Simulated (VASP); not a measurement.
# ZrPbO3 (P4/mmm) in VASP: a series of runs, part 2 of 2

VASP 6.6.1. The steps go on from the part before.

**3. Single point, r2SCAN (strain +0.030 along x and y, -0.015 along z, atoms carried along)**

The input, POSCAR:

```
ZrPbO3
1.0
    4.3352009900      0.0000000000      0.0000000000
    0.0000000000      4.3352009900      0.0000000000
    0.0000000000      0.0000000000      4.1457990050
Zr Pb O
1 1 3
Direct
    0.0000000000      0.0000000000      0.0000000000
    0.5000000000      0.5000000000      0.5000000000
    0.5000000000      0.0000000000      0.0000000000
    0.0000000000      0.0000000000      0.5000000000
    0.0000000000      0.5000000000      0.0000000000
```

The input, INCAR.step1:

```
ALGO = Normal ; EDIFF = 1E-4
ENCUT = 520 ; GGA = PE
ISMEAR = 0 ; LASPH = T
LCHARG = F ; LREAL = F
LWAVE = T ; NBANDS = 30
NELM = 60 ; PREC = Accurate
SIGMA = 0.05
```

The input, INCAR.step2:

```
ALGO = Normal ; EDIFF = 1E-7
ENCUT = 520 ; ISIF = 2
ISMEAR = 0 ; ISTART = 1
LASPH = T ; LCHARG = F
LMIXTAU = T ; LREAL = F
LWAVE = F ; METAGGA = R2SCAN
NBANDS = 30 ; NELM = 60
PREC = Accurate ; SIGMA = 0.05
```

The input, KPOINTS:

```
k-points
0
Gamma
  6 6 6
```

Potentials or basis: VASP PAW PBE potentials, release 64 (Zr_sv, Pb_d, O).

Run with:

```
$ cat potpaw_PBE.64/Zr_sv/POTCAR potpaw_PBE.64/Pb_d/POTCAR potpaw_PBE.64/O/POTCAR > POTCAR
$ cp INCAR.step1 INCAR
$ mpirun -np 1 vasp_std > vasp.out
$ cp INCAR.step2 INCAR
$ mpirun -np 1 vasp_std > vasp.out
```

OUTCAR:

```text
EDIFF = 1E-7
   ENCUT = 520
   ISIF = 2
   ISMEAR = 0
   ISTART = 1
   LASPH = T
   LREAL = F
   METAGGA = R2SCAN
   NELM = 60
   PREC = Accurate

 ion  position               nearest neighbor table
   1  0.000  0.000  0.000-   4 2.07   4 2.07   5 2.17   3 2.17   5 2.17   3 2.17   2 3.70   2 3.70
                             2 3.70   2 3.70   2 3.70   2 3.70   2 3.70   2 3.70
   2  0.500  0.500  0.500-   3 3.00   5 3.00   3 3.00   5 3.00   3 3.00   3 3.00   5 3.00   5 3.00
                             1 3.70   1 3.70   1 3.70   1 3.70   1 3.70   1 3.70   1 3.70   1 3.70
   3  0.500  0.000  0.000-   1 2.17   1 2.17   2 3.00   2 3.00   2 3.00   2 3.00
   4  0.000  0.000  0.500-   1 2.07   1 2.07
   5  0.000  0.500  0.000-   1 2.17   1 2.17   2 3.00   2 3.00   2 3.00   2 3.00

  LATTYP: Found a simple tetragonal cell.
 ALAT       =     4.3352009900
 C/A-ratio  =     0.9563106796

  Lattice vectors:

 A1 = (   4.3352009900,   0.0000000000,   0.0000000000)
 A2 = (   0.0000000000,   4.3352009900,   0.0000000000)
 A3 = (   0.0000000000,   0.0000000000,   4.1457990050)

Analysis of symmetry for initial positions (statically):
=====================================================================
 Subroutine PRICEL returns:
 Original cell was already a primitive cell.

 Routine SETGRP: Setting up the symmetry group for a
 simple tetragonal supercell.

 Subroutine GETGRP returns: Found 16 space group operations
 (whereof 16 operations were pure point group operations)
 out of a pool of 16 trial point group operations.

The static configuration has the point symmetry D_4h.

Analysis of symmetry for dynamics (positions and initial velocities):
=====================================================================
 Subroutine PRICEL returns:
 Original cell was already a primitive cell.

 Routine SETGRP: Setting up the symmetry group for a
 simple tetragonal supercell.

 Subroutine GETGRP returns: Found 16 space group operations
 (whereof 16 operations were pure point group operations)
 out of a pool of 16 trial point group operations.

The dynamic configuration has the point symmetry D_4h.

 Subroutine INISYM returns: Found 16 space group operations
 (whereof 16 operations are pure point group operations),
 and found     1 'primitive' translations

----------------------------------------------------------------------------------------

                                     Primitive cell

  volume of cell :      77.9160

  direct lattice vectors                    reciprocal lattice vectors
     4.335200990  0.000000000  0.000000000     0.230669813  0.000000000  0.000000000
     0.000000000  4.335200990  0.000000000     0.000000000  0.230669813  0.000000000
     0.000000000  0.000000000  4.145799005     0.000000000  0.000000000  0.241208027

  length of vectors
     4.335200990  4.335200990  4.145799005     0.230669813  0.230669813  0.241208027

  position of ions in fractional coordinates (direct lattice)
     0.000000000  0.000000000  0.000000000
     0.500000000  0.500000000  0.500000000
     0.500000000  0.000000000  0.000000000
     0.000000000  0.000000000  0.500000000
     0.000000000  0.500000000  0.000000000

  ion indices of the primitive-cell ions
   primitive index   ion index
                 1           1
[... 33 lines left out ...]
  0.000000  0.000000  0.000000      1.000000
  0.166667  0.000000  0.000000      4.000000
  0.333333  0.000000  0.000000      4.000000
  0.500000  0.000000  0.000000      2.000000
  0.166667  0.166667  0.000000      4.000000
  0.333333  0.166667  0.000000      8.000000
[... 16 lines left out ...]
  0.333333  0.000000  0.333333      8.000000
  0.500000  0.000000  0.333333      4.000000
 [... further k-points ...]
   k-points           NKPTS =     40   k-points in BZ     NKDIM =     40   number of bands    NBANDS=     30
   number of dos      NEDOS =    301   number of ions     NIONS =      5
   total plane-waves  NPLWV =  32768
   dimension x,y,z NGX =    32 NGY =   32 NGZ =   32
   dimension x,y,z NGXF=    64 NGYF=   64 NGZF=   64
   ions per type =               1   1   3
   NGX,Y,Z   is equivalent  to a cutoff of  12.27, 12.27, 12.83 a.u.
   NGXF,Y,Z  is equivalent  to a cutoff of  24.54, 24.54, 25.66 a.u.
 SYSTEM =  unknown system
   PREC   = accura    normal or accurate (medium, high low for compatibility)
   ISTART =      1    job   : 0-new  1-cont  2-samecut
   ICHARG =      0    charge: 1-file 2-atom 10-const
   ISPIN  =      1    spin polarized calculation?
   LNONCOLLINEAR =      F non collinear calculations
   LSORBIT =      F    spin-orbit coupling
   LASPH  =      T    aspherical Exc in radial PAW
   ENCUT  =  520.0 eV  38.22 Ry    6.18 a.u.   8.06  8.06  7.71*2*pi/ulx,y,z
   NELM   =     60;   NELMIN=  2; NELMDL=  0     # of ELM steps
   EDIFF  = 0.1E-06   stopping-criterion for ELM
   LREAL  =      F    real-space projection
   EDIFFG = 0.1E-05   stopping-criterion for IOM
   NSW    =      0    number of steps for IOM
   IBRION =     -1    ionic relax: 0-MD 1-quasi-New 2-CG
   NFREE  =      0    steps in history (QN), initial steepest desc. (CG)
   ISIF   =      2    stress and relaxation
   ISYM   =      2    0-nonsym 1-usesym 2-fastsym
   POTIM  = 0.5000    time-step for ionic-motion
   TEBEG  =    0.0;   TEEND  =   0.0 temperature during run
   PSTRESS=    0.0 pullay stress
   NELECT =      44.0000    total number of electrons
   NUPDOWN=      -1.0000    fix difference up-down
   EMIN   =  10.00;   EMAX   =-10.00  energy-range for DOS
   EFERMI =   0.00;   METHOD = LEGACY
   ISMEAR =     0;   SIGMA  =   0.05  broadening in eV -4-tet -1-fermi 0-gaus
   EFERMI_NEDOS =   21; number of points for ismear=-14 and -15
   IALGO  =     38    algorithm
   IMIX   =      4    mixing-type and parameters
     AMIX     =   0.40;   BMIX     =  1.00
     AMIX_MAG =   1.60;   BMIX_MAG =  1.00
  volume/ion in A,a.u.               =      15.58       105.16
  Fermi-wavevector in a.u.,A,eV,Ry     =   1.353163  2.557108 24.912953  1.831050
  Thomas-Fermi vector in A             =   2.480441
   LORBIT       =      0    0 simple, 1 ext, 2 COOP (PROOUT), +10 PAW based schemes
   METAGGA = R2SCAN    functional components
   LHFCALC =     F    Hartree Fock is set to
   AEXX    =    0.0000 exact exchange contribution
   IVDW    =     0    specifies the selected vdW correction
   LEPSILON=     F    determine dielectric tensor
   LRPA    =     F    only Hartree local field effects (RPA)
 non-spin polarized calculation
 Gauss-broadening in eV      SIGMA  =   0.05
  energy-cutoff  :      520.00
  volume of cell :       77.92
 maximum number of plane-waves:      2136
   NGX = 17   NGY = 17   NGZ = 15

 number of electron      43.9999990 magnetization

 Free energy of the ion-electron system (eV)
  ---------------------------------------------------
  ext. energy  EPLUGINS =         0.00000000
  ---------------------------------------------------
  free energy    TOTEN  =      -110.09345604 eV

  energy without entropy =     -110.09345604  energy(sigma->0) =     -110.09345604

 E-fermi :   4.7185     XC(G=0): -11.1431

 val. band max:        4.4424201179   @ k =   0.5000   0.0000   0.5000
 cond. band min:       6.8203335752   @ k =   0.0000   0.0000   0.5000
 fundamental gap:      2.3779134573
 Fermi energy:         4.7185396788

 k-point     1 :       0.0000    0.0000    0.0000
  band No.  band energies     occupation
      1     -44.5402      2.00000
      2     -21.9272      2.00000
      3     -21.8825      2.00000
      4     -21.8825      2.00000
      5     -13.1347      2.00000
      6     -12.7588      2.00000
[... 781 lines left out ...]
     29      12.3226      0.00000
     30      15.8515      0.00000

 [... further k-points ...]

------------------------ aborting loop because EDIFF is reached ----------------------------------------

  FORCE on cell =-STRESS in cart. coord.  units (eV):
  Direction    XX          YY          ZZ          XY          YZ          ZX
  --------------------------------------------------------------------------------------
  -------------------------------------------------------------------------------------
  Total       -6.5235801     -6.5235801     -2.6994604      0.0000000      0.0000000      0.0000000
  in kB     -134.1435718   -134.1435718    -55.5086705      0.0000000      0.0000000      0.0000000
  external PRESSURE =    -107.9319380 kB  Pullay stress =       0.0000000 kB

 VOLUME and BASIS-vectors are now :
 -----------------------------------------------------------------------------
  energy-cutoff  :      520.00
  volume of cell :       77.92
      direct lattice vectors                 reciprocal lattice vectors
     4.335200990  0.000000000  0.000000000     0.230669813  0.000000000  0.000000000
     0.000000000  4.335200990  0.000000000     0.000000000  0.230669813  0.000000000
     0.000000000  0.000000000  4.145799005     0.000000000  0.000000000  0.241208027

 POSITION                                       TOTAL-FORCE (eV/Angst)
 -----------------------------------------------------------------------------------
      0.00000      0.00000      0.00000         0.000000      0.000000      0.000000
      2.16760      2.16760      2.07290         0.000000      0.000000      0.000000
      2.16760      0.00000      0.00000         0.000000      0.000000      0.000000
      0.00000      0.00000      2.07290         0.000000      0.000000      0.000000
      0.00000      2.16760      0.00000         0.000000      0.000000      0.000000
 -----------------------------------------------------------------------------------
    total drift:                                0.000000      0.000000     -0.000000

  FREE ENERGIE OF THE ION-ELECTRON SYSTEM (eV)
  ---------------------------------------------------
  free  energy   TOTEN  =      -110.0934560354 eV

  energy  without entropy=     -110.0934560354  energy(sigma->0) =     -110.09345604
```

Wall time 1.9 min (1 thread of Intel Xeon 6975P-C (Granite Rapids), shared host); peak memory 0.24 GiB.

Results:

```
Free energy            : -110.0935 eV
Pressure               : -10.8 GPa
Band gap on the k mesh : 2.38 eV, indirect (least direct gap 2.53 eV)
```

Stress tensor (GPa, compression positive):
```
-13.41   0.00   0.00
  0.00 -13.41   0.00
  0.00   0.00  -5.55
```

Caveat: the PAW data sets were made with another functional, which shifts forces and pressure a little; spin-orbit coupling is left out, which as a rule narrows the gap of such compounds by several tenths of an eV.
